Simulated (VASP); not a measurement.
**AlN: VASP by hand and through ASE**

Aim: repeat a VASP run on AlN through ASE, from several structure formats, and find the equilibrium volume by several routes. All runs use r2SCAN. The start is a computed cell from the Materials Project.

Main program and level: VASP 6.6.1; r2SCAN; plane waves and PAW (Al, N).

Report form: the programs' logs are mostly left out.

**1. The starting structure**

Symmetry: F-43m, No. 216, cubic system. The conventional cell has a = 4.368 Å, b = 4.368 Å, c = 4.368 Å, α = 90.00°, β = 90.00°, γ = 90.00°. Nearest to Al lie 4 N at 1.89 Å. Nearest to N lie 4 Al at 1.89 Å. Farther neighbours and most contacts between anions are not listed.

**2. Reference run**

A single point writes out density, ELF and potential. r2SCAN adds the kinetic-energy density, costs more than a GGA and is run with LASPH.

File INCAR:

```
SYSTEM = AlN
PREC = Accurate
ENCUT = 520
EDIFF = 1E-06
NELM = 100
ISMEAR = -1
SIGMA = 0.05
LREAL = .FALSE.
ALGO = Normal
METAGGA = R2SCAN
LASPH = .TRUE.
NBANDS = 10
LORBIT = 11
LWAVE = .FALSE.
LCHARG = .TRUE.
ISIF = 2
LELF = .TRUE.
LVHAR = .TRUE.
```

File POSCAR:

```
AlN
1.0
    0.0000000000      2.1839935596      2.1839935596
    2.1839935596      0.0000000000      2.1839935596
    2.1839935596      2.1839935596      0.0000000000
Al N
1 1
Direct
    0.0000000000      0.0000000000      0.0000000000
    0.7500000000      0.7500000000      0.7500000000
```

File KPOINTS:

```
Automatic mesh
0
Gamma
9 9 9
0 0 0
```

The projector-augmented-wave data sets are Al and N (PBE family, release 64).

Run with:

```sh
$ mpirun -np 2 vasp_std
```

Run time: 19 s. Hardware: 2 MPI ranks of AMD EPYC 7R43, shared host; peak memory 0.18 GiB; 37 s of CPU time.

The gap is read on the k-mesh alone, so it is an upper bound where the band edges lie off the mesh. The PAW data sets were made with PBE, which is usual practice but a small mismatch for other functionals.

Numbers from this step:

```yaml
scf_cycles: 13
electrons: 8
bands: 10
irreducible_k_points: 35
symmetry_operations: 24
free_energy_toten: -19.18 eV
fermi_energy: 6.703 eV
pressure: -0.1281 GPa
metallic: no
valence_top_at_k: 0, 0, 0
conduction_bottom_at_k: 0.4444, 0.4444, 0
least_direct_gap_at_k: 0, 0, 0
gap_on_the_k_mesh: 4.123 eV
least_direct_gap_on_the_k_mesh: 4.893 eV
```

Valence density in the ac plane of a cell with a along [110], b along [-110] and c along [001] of the cube at fractional y = 0.000, with atoms of Al and N within 0.2 Å of it. It is the smooth field of the valence electrons, not physical close to the nuclei.

Values in e/Å³, 7 rows by 16 columns, each cell a mean:
```
0.1 0.1 0.1 0.1 0.1 0.1 0.1 0.1 0.1 0.1 0.1 0.1 0.1 0.1 0.1 0.1
0.2 0.1 0.1 0.1 0.1 0.1 0.1 0.1 0.2 0.1 0.1 0.1 0.1 0.1 0.1 0.1
0.1 0.1 0.1 0.1 0.1 0.1 0.1 0.1 0.1 0.1 0.1 0.1 0.1 0.1 0.1 0.1
0.1 0.1 0.2 0.4 0.5 0.3 0.1 0.1 0.1 0.1 0.2 0.4 0.5 0.3 0.1 0.1
0.1 0.3 0.9 2.3 2.7 1.5 0.5 0.2 0.1 0.3 0.9 2.3 2.7 1.5 0.5 0.2
0.2 0.4 1.3 2.9 3.2 2.0 0.7 0.2 0.2 0.4 1.3 2.9 3.2 2.0 0.7 0.2
0.1 0.2 0.5 0.7 0.8 0.6 0.3 0.1 0.1 0.2 0.5 0.7 0.8 0.6 0.3 0.1
```
Columns run along a (6.2 Å), rows up along c (4.4 Å), edges of the conventional cell, whose origin can differ from the input's. Atoms in or near the plane, at fractional coordinates: Al at (0.50, 0.00), Al at (0.00, 0.00), N at (0.75, 0.25), N at (0.25, 0.25).

Electrostatic potential energy in the ac plane of a cell with a along [110], b along [-110] and c along [001] of the cube at fractional y = 0.000, with atoms of Al and N within 0.2 Å of it. With pseudopotentials it is smooth inside the atoms' cores, unlike the true potential.

Values in eV, 7 rows by 16 columns, each cell a mean:
```
-60 -35  -8   0   1  -3 -21 -54 -60 -35  -8   0   1  -3 -21 -54
 -6  -3   0   1   1   1  -2  -5  -6  -3   0   1   1   1  -2  -5
  3   3   2   2   2   2   3   3   3   3   2   2   2   2   3   3
  4   4   3   1   1   2   4   4   4   4   3   1   1   2   4   4
  2   3  -5 -31 -35 -16   2   3   2   3  -5 -31 -35 -16   2   3
-15  -7 -11 -40 -40 -25  -5 -13 -15  -7 -11 -40 -40 -25  -5 -13
-72 -45  -9  -3  -3  -5 -26 -66 -72 -45  -9  -3  -3  -5 -26 -66
```
Columns run along a (6.2 Å; values clipped at the 3rd and 97th percentile), rows up along c (4.4 Å), edges of the conventional cell, whose origin can differ from the input's. Atoms in or near the plane, at fractional coordinates: Al at (0.50, 0.00), Al at (0.00, 0.00), N at (0.75, 0.25), N at (0.25, 0.25).

ELF in the ac plane of a cell with a along [110], b along [-110] and c along [001] of the cube at fractional y = 0.000, with atoms of Al and N within 0.2 Å of it. It is the smooth field of the valence electrons, not physical close to the nuclei.

Ten even steps from '_' (0.01) to '@' (0.86), each cell a mean:
```
____..--==--..________--====::____
____..........______............__
......______..........________....
....__________......____________..
______..::..____________....______
____::++**++::______..--****--..__
__::++%%@@%%++..____--##@@@@##--__
..==%%%%%%%%%%==__::**%%%%%%%%**::
::**@@##--##@@**..==%%%%====@@%%--
::##@@%%++%%@@##::==@@@@****@@@@==
__**@@@@@@@@@@**__--%%@@@@@@@@%%--
__::**%%%%%%**::____==%%%%%%%%==__
```
Columns run along a (6.2 Å), rows up along c (4.4 Å), edges of the conventional cell, whose origin can differ from the input's. Atoms in or near the plane, at fractional coordinates: Al at (0.50, 0.00), Al at (0.00, 0.00), N at (0.75, 0.25), N at (0.25, 0.25).

The pressure is -0.13 GPa and the largest force 0.000 eV/Å.

**3. Self-consistent run (r2SCAN, through ASE)**

The single point through ASE, with the structure read from an extended xyz file.

File run.py:

```python
import numpy as np
from ase.calculators.vasp import Vasp
from ase.io import read
from ase.dft.bandgap import bandgap

atoms = read('AlN.xyz')

calc = Vasp(
    xc='r2scan',
    pp='PBE',
    prec='Accurate',
    encut=520,
    ediff=1e-06,
    nelm=100,
    ismear=-1,
    sigma=0.05,
    lreal=False,
    algo='Normal',
    lasph=True,
    nbands=10,
    lorbit=11,
    lwave=False,
    lcharg=False,
    kpar=2,
    isif=2,
    pp_version='64',
    setups={'Al': '', 'N': ''},
    kpts=(9, 9, 9),
    gamma=True,
    txt='vasp.out',
)
atoms.calc = calc

print("energy (eV):", round(atoms.get_potential_energy(), 6))
print("Fermi level (eV):", round(calc.get_fermi_level(), 4))
print("forces (eV/A):")
print(np.round(atoms.get_forces(), 4))
print("stress (GPa, Voigt, tension positive):", np.round(atoms.get_stress() * 160.21766, 3))
gap, p1, p2 = bandgap(calc, direct=False)
print("gap on the mesh (eV):", round(gap, 4))
```

File AlN.xyz:

```xyz
2
Lattice="0.0000000000 2.1839935596 2.1839935596 2.1839935596 0.0000000000 2.1839935596 2.1839935596 2.1839935596 0.0000000000" Properties=species:S:1:pos:R:3 pbc="T T T"
Al     0.0000000000      0.0000000000      0.0000000000
N      3.2759903394      3.2759903394      3.2759903394
```

Run with:

```sh
$ export ASE_VASP_COMMAND="mpirun -np 2 vasp_std"
$ python run.py
```

Wall time 21 s (2 MPI ranks); peak memory 0.21 GiB.

The energy equals that of the run typed by hand within 0.01 meV an atom.

**4. Total energy, forces and stress (r2SCAN, through ASE)**

System of this step: AlN. The structure is cubic, space group F-43m (No. 216). Conventional cell: a = 4.368 Å, b = 4.368 Å, c = 4.368 Å, α = 90.00°, β = 90.00°, γ = 90.00°. Nearest to Al lie 4 N at 1.89 Å. Nearest to N lie 4 Al at 1.89 Å. Farther neighbours and most contacts between anions are not listed.

The single point through ASE, with the structure read from a CIF with its space group. The file expands to the conventional cell of 8 atoms, on a 5×5×5 mesh.

run.py, as its differences from that of step 3:

```diff
@@ -5,3 +5,3 @@
 
-atoms = read('AlN.xyz')
+atoms = read('AlN.cif')
 
@@ -19,3 +19,3 @@
     lasph=True,
-    nbands=10,
+    nbands=24,
     lorbit=11,
@@ -27,3 +27,3 @@
     setups={'Al': '', 'N': ''},
-    kpts=(9, 9, 9),
+    kpts=(5, 5, 5),
     gamma=True,
```

File AlN.cif:

```cif
data_AlN
_cell_length_a 4.36798712
_cell_length_b 4.36798712
_cell_length_c 4.36798712
_cell_angle_alpha 90.00000000
_cell_angle_beta 90.00000000
_cell_angle_gamma 90.00000000
_space_group_name_H-M_alt 'F-43m'
_space_group_name_Hall 'F -4 2 3'
_space_group_IT_number 216
loop_
_space_group_symop_operation_xyz
'x,y,z'
'y,-x,-z'
'-x,-y,z'
'-y,x,-z'
'x,-y,-z'
'y,x,z'
'-x,y,-z'
'-y,-x,z'
'z,x,y'
'-z,y,-x'
'z,-x,-y'
'-z,-y,x'
'-z,x,-y'
'z,y,x'
'-z,-x,y'
'z,-y,-x'
'y,z,x'
'-x,-z,y'
'-y,z,-x'
'x,-z,-y'
'-y,-z,x'
'x,z,y'
'y,-z,-x'
'-x,z,-y'
'x,y+1/2,z+1/2'
'y,-x+1/2,-z+1/2'
'-x,-y+1/2,z+1/2'
'-y,x+1/2,-z+1/2'
'x,-y+1/2,-z+1/2'
'y,x+1/2,z+1/2'
'-x,y+1/2,-z+1/2'
'-y,-x+1/2,z+1/2'
'z,x+1/2,y+1/2'
'-z,y+1/2,-x+1/2'
'z,-x+1/2,-y+1/2'
'-z,-y+1/2,x+1/2'
'-z,x+1/2,-y+1/2'
'z,y+1/2,x+1/2'
'-z,-x+1/2,y+1/2'
'z,-y+1/2,-x+1/2'
'y,z+1/2,x+1/2'
'-x,-z+1/2,y+1/2'
'-y,z+1/2,-x+1/2'
'x,-z+1/2,-y+1/2'
'-y,-z+1/2,x+1/2'
'x,z+1/2,y+1/2'
'y,-z+1/2,-x+1/2'
'-x,z+1/2,-y+1/2'
'x+1/2,y,z+1/2'
'y+1/2,-x,-z+1/2'
'-x+1/2,-y,z+1/2'
'-y+1/2,x,-z+1/2'
'x+1/2,-y,-z+1/2'
'y+1/2,x,z+1/2'
'-x+1/2,y,-z+1/2'
'-y+1/2,-x,z+1/2'
'z+1/2,x,y+1/2'
'-z+1/2,y,-x+1/2'
'z+1/2,-x,-y+1/2'
'-z+1/2,-y,x+1/2'
'-z+1/2,x,-y+1/2'
'z+1/2,y,x+1/2'
'-z+1/2,-x,y+1/2'
'z+1/2,-y,-x+1/2'
'y+1/2,z,x+1/2'
'-x+1/2,-z,y+1/2'
'-y+1/2,z,-x+1/2'
'x+1/2,-z,-y+1/2'
'-y+1/2,-z,x+1/2'
'x+1/2,z,y+1/2'
'y+1/2,-z,-x+1/2'
'-x+1/2,z,-y+1/2'
'x+1/2,y+1/2,z'
'y+1/2,-x+1/2,-z'
'-x+1/2,-y+1/2,z'
'-y+1/2,x+1/2,-z'
'x+1/2,-y+1/2,-z'
'y+1/2,x+1/2,z'
'-x+1/2,y+1/2,-z'
'-y+1/2,-x+1/2,z'
'z+1/2,x+1/2,y'
'-z+1/2,y+1/2,-x'
'z+1/2,-x+1/2,-y'
'-z+1/2,-y+1/2,x'
'-z+1/2,x+1/2,-y'
'z+1/2,y+1/2,x'
'-z+1/2,-x+1/2,y'
'z+1/2,-y+1/2,-x'
'y+1/2,z+1/2,x'
'-x+1/2,-z+1/2,y'
'-y+1/2,z+1/2,-x'
'x+1/2,-z+1/2,-y'
'-y+1/2,-z+1/2,x'
'x+1/2,z+1/2,y'
'y+1/2,-z+1/2,-x'
'-x+1/2,z+1/2,-y'
loop_
_atom_site_label
_atom_site_type_symbol
_atom_site_symmetry_multiplicity
_atom_site_Wyckoff_symbol
_atom_site_fract_x
_atom_site_fract_y
_atom_site_fract_z
_atom_site_occupancy
Al1 Al 4 a 0.0000000000 0.0000000000 0.0000000000 1
N1 N 4 c 0.2500000000 0.7500000000 0.7500000000 1
```

The job ended after 36 s (2 MPI ranks; peak memory 0.29 GiB).

A gap read on the k-mesh alone can miss the band edges.

Numbers from this step:

```
SCF cycles                     : 12
electrons                      : 32
bands                          : 24
irreducible k-points           : 10
free energy (TOTEN)            : -76.7202 eV
Fermi energy                   : 6.837 eV
pressure                       : -0.2114 GPa
conduction bottom at k         : 0, 0, 0
gap on the k-mesh              : 3.933 eV
least direct gap on the k-mesh : 3.933 eV
```

The energy lies -0.16 meV an atom from the run typed by hand, since this cell and mesh sample the zone at other points.

**5. Relaxing cell and atoms (r2SCAN, through ASE)**

System of this step: AlN. The structure is cubic, space group F-43m (No. 216). The conventional cell has a = 4.368 Å, b = 4.368 Å, c = 4.368 Å, α = 90.00°, β = 90.00°, γ = 90.00°. Nearest to Al lie 4 N at 1.89 Å. Nearest to N lie 4 Al at 1.89 Å. Farther neighbours and most contacts between anions are not listed.

The start need not lie at this functional's minimum. ISIF = 3 frees volume, shape and positions, and EDIFFG sets the threshold on forces and stress at which the search stops.

File run.py:

```python
import numpy as np
from ase.calculators.vasp import Vasp
from ase import Atoms

atoms = Atoms(['Al', 'N'],
              cell=[[0.0, 2.18399356, 2.18399356], [2.18399356, 0.0, 2.18399356], [2.18399356, 2.18399356, 0.0]],
              scaled_positions=[[0.0, 0.0, 0.0], [0.75, 0.75, 0.75]],
              pbc=True)

calc = Vasp(
    xc='r2scan',
    pp='PBE',
    prec='Accurate',
    encut=520,
    ediff=1e-06,
    nelm=100,
    ismear=-1,
    sigma=0.05,
    lreal=False,
    algo='Normal',
    lasph=True,
    nbands=10,
    lorbit=11,
    lwave=False,
    lcharg=False,
    kpar=2,
    ibrion=2,
    nsw=60,
    isif=3,
    ediffg=-0.01,
    pp_version='64',
    setups={'Al': '', 'N': ''},
    kpts=(9, 9, 9),
    gamma=True,
    txt='vasp.out',
)
atoms.calc = calc

print("energy (eV):", round(atoms.get_potential_energy(), 6))
print("Fermi level (eV):", round(calc.get_fermi_level(), 4))
print("forces (eV/A):")
print(np.round(atoms.get_forces(), 4))
print("stress (GPa, Voigt, tension positive):", np.round(atoms.get_stress() * 160.21766, 3))
print("cell (A, degrees):", np.round(atoms.cell.cellpar(), 4))
print("volume (A^3):", round(atoms.get_volume(), 4))
print("positions:")
print(np.round(atoms.get_scaled_positions(), 5))
```

Elapsed: 21 s, on 2 MPI ranks; peak memory 0.21 GiB; 39 s of CPU time.

The run keeps the 24 symmetry operations of its start, so it cannot find a distortion of lower symmetry.

The forces vanish from the start, and no atom moves.

Numbers from this step:

```yaml
electrons: 8
bands: 10
irreducible_k_points: 35
free_energy_toten: -19.18 eV
fermi_energy: 6.703 eV
pressure: -0.1281 GPa
conduction_bottom_at_k: 0.4444, 0.4444, 0
scf_cycles_over_all_ionic_steps: 13
gap_on_the_k_mesh: 4.123 eV
least_direct_gap_on_the_k_mesh: 4.893 eV
```

It ends with forces that vanish by symmetry and a pressure of -0.13 GPa.

**6. Energy against volume, from ASE (r2SCAN)**

An ASE loop scales the volume and fits the energies, which gives the bulk modulus from energies alone.

File run.py:

```python
import numpy as np
from ase.calculators.vasp import Vasp
from ase.io import read
from ase.eos import EquationOfState
from ase.units import GPa

atoms = read('structure.vasp')

calc = Vasp(
    xc='r2scan',
    pp='PBE',
    prec='Accurate',
    encut=520,
    ediff=1e-06,
    nelm=100,
    ismear=-1,
    sigma=0.05,
    lreal=False,
    algo='Normal',
    lasph=True,
    nbands=10,
    lorbit=11,
    lwave=False,
    lcharg=False,
    kpar=2,
    isif=2,
    pp_version='64',
    setups={'Al': '', 'N': ''},
    kpts=(9, 9, 9),
    gamma=True,
    txt='vasp.out',
)
atoms.calc = calc

cell, volumes, energies = atoms.get_cell(), [], []
for x in [0.94, 0.96, 0.98, 1.0, 1.02, 1.04, 1.06]:
    atoms.set_cell(cell * x ** (1 / 3), scale_atoms=True)
    volumes.append(atoms.get_volume())
    energies.append(atoms.get_potential_energy())
    print(f"{x:.2f}  V = {volumes[-1]:.4f} A^3  E = {energies[-1]:.6f} eV")
v0, e0, b0 = EquationOfState(volumes, energies, eos="birchmurnaghan").fit()
print(f"V0 = {v0:.4f} A^3  E0 = {e0:.6f} eV  B0 = {b0 / GPa:.2f} GPa")
```

File structure.vasp:

```
AlN
1.0
    0.0000000000      2.1839935596      2.1839935596
    2.1839935596      0.0000000000      2.1839935596
    2.1839935596      2.1839935596      0.0000000000
Al N
1 1
Direct
    0.0000000000      0.0000000000      0.0000000000
    0.7500000000      0.7500000000      0.7500000000
```

It took 2.5 min on 2 MPI ranks; peak memory 0.2 GiB.

Numbers from this step:

| Quantity | Value |
| --- | --- |
| bulk modulus | 212.6 GPa |
| equilibrium volume of the fit | 10.42 Å³/atom |

The fitted volume lies +0.03 % from the relaxed one.

**7. BFGS in ASE (r2SCAN)**

Here ASE drives the relaxation and calls VASP for forces and stress at each step.

File run.py:

```python
import numpy as np
from ase.calculators.vasp import Vasp
from ase import Atoms
from ase.optimize import BFGS
from ase.filters import FrechetCellFilter

atoms = Atoms(['Al', 'N'],
              cell=[[0.0, 2.18399356, 2.18399356], [2.18399356, 0.0, 2.18399356], [2.18399356, 2.18399356, 0.0]],
              scaled_positions=[[0.0, 0.0, 0.0], [0.75, 0.75, 0.75]],
              pbc=True)

calc = Vasp(
    xc='r2scan',
    pp='PBE',
    prec='Accurate',
    encut=520,
    ediff=1e-06,
    nelm=100,
    ismear=-1,
    sigma=0.05,
    lreal=False,
    algo='Normal',
    lasph=True,
    nbands=10,
    lorbit=11,
    lwave=False,
    lcharg=False,
    kpar=2,
    isif=2,
    pp_version='64',
    setups={'Al': '', 'N': ''},
    kpts=(9, 9, 9),
    gamma=True,
    txt='vasp.out',
)
atoms.calc = calc

BFGS(FrechetCellFilter(atoms)).run(fmax=0.02, steps=30)
print("cell (A, degrees):", np.round(atoms.cell.cellpar(), 4))
print("volume (A^3):", round(atoms.get_volume(), 4))
print("energy (eV):", round(atoms.get_potential_energy(), 6))
print("Fermi level (eV):", round(calc.get_fermi_level(), 4))
print("forces (eV/A):")
print(np.round(atoms.get_forces(), 4))
print("stress (GPa, Voigt, tension positive):", np.round(atoms.get_stress() * 160.21766, 3))
```

Run time: 22 s. Hardware: 2 MPI ranks; peak memory 0.21 GiB.

Numbers from this step:

* optimizer steps: 0
* volume after bfgs: 10.42 Å³/atom

**8. Side by side**

```
                                                run  atoms   mesh  energy (eV/atom)  pressure (GPa)
                                      INCAR by hand      2  9×9×9          -9.58986          -0.128
      ASE, structure read from an extended xyz file      2  9×9×9          -9.58986          -0.128
ASE, structure read from a CIF with its space group      8  5×5×5          -9.59002          -0.211
```

**9. Total energy, forces and stress (r2SCAN, through ASE), changed input**

This run is made with a changed input; what comes of it follows.

run.py, as its differences from that of step 7:

```diff
@@ -3,4 +3,3 @@
 from ase import Atoms
-from ase.optimize import BFGS
-from ase.filters import FrechetCellFilter
+from ase.dft.bandgap import bandgap
 
@@ -17,3 +16,3 @@
     ediff=1e-06,
-    nelm=100,
+    nelm=83,
     ismear=-1,
@@ -29,2 +28,5 @@
     isif=2,
+    imix=1,
+    amix=2.0,
+    bmix=0.0001,
     pp_version='64',
@@ -37,5 +39,2 @@
 
-BFGS(FrechetCellFilter(atoms)).run(fmax=0.02, steps=30)
-print("cell (A, degrees):", np.round(atoms.cell.cellpar(), 4))
-print("volume (A^3):", round(atoms.get_volume(), 4))
 print("energy (eV):", round(atoms.get_potential_energy(), 6))
@@ -45 +44,3 @@
 print("stress (GPa, Voigt, tension positive):", np.round(atoms.get_stress() * 160.21766, 3))
+gap, p1, p2 = bandgap(calc, direct=False)
+print("gap on the mesh (eV):", round(gap, 4))
```

The job ended after 20 s (2 MPI ranks).

The run ended with an error.

VASP's message: “ERROR FEXCP: supplied Exchange-correletion table is too small, maximal index : 4283”. No number of this run is used.

The fault in the input: mixing far too strong (IMIX = 1, AMIX = 2.0 and BMIX = 0.0001). Lower AMIX to 0.4 or under and return to the default mixer.

**10. Summary of results**

| Property | Result |
| --- | --- |
| energy, INCAR by hand | -9.58986 eV/atom |
| energy, ASE, structure read from an extended xyz file | -9.58986 eV/atom |
| energy, ASE, structure read from a CIF with its space group | -9.59002 eV/atom |
| volume from VASP's own relaxation | 10.42 Å³/atom |
| volume from the fit of the ASE volume loop | 10.42 Å³/atom |
| volume from BFGS in ASE | 10.42 Å³/atom |

What this shows: With the structure read from an extended xyz file, ASE's run reproduces the energy of the run typed by hand. With the structure read from a CIF with its space group, ASE's run differs from the run typed by hand by -0.2 meV an atom, on the larger cell and its own mesh. The routes to the equilibrium volume agree within 0.03 %. VASP's relaxation keeps the plane waves of its start, while ASE starts VASP afresh at each cell, and a loop at fixed shape can't relax anything but the volume.

[Lines on the potential files, build, host, timing and source positions are cut from VASP's logs without a mark.]

[Logs are printed without paths, hosts, clocks, repeated set-up lines and the standing remarks that a program may print on its own settings, such as how far it seeks lower states.]

[Hosts, paths, dates, database ids (printed as entryN), source tags and the programs' standing remarks are cut or masked in the printed files.]

[A measured line is paired with the nearest computed mode of its activity, which favours agreement.]

[In band tables of VASP the shares of atoms and orbitals are scaled to a sum of 1 inside the atoms' spheres.]
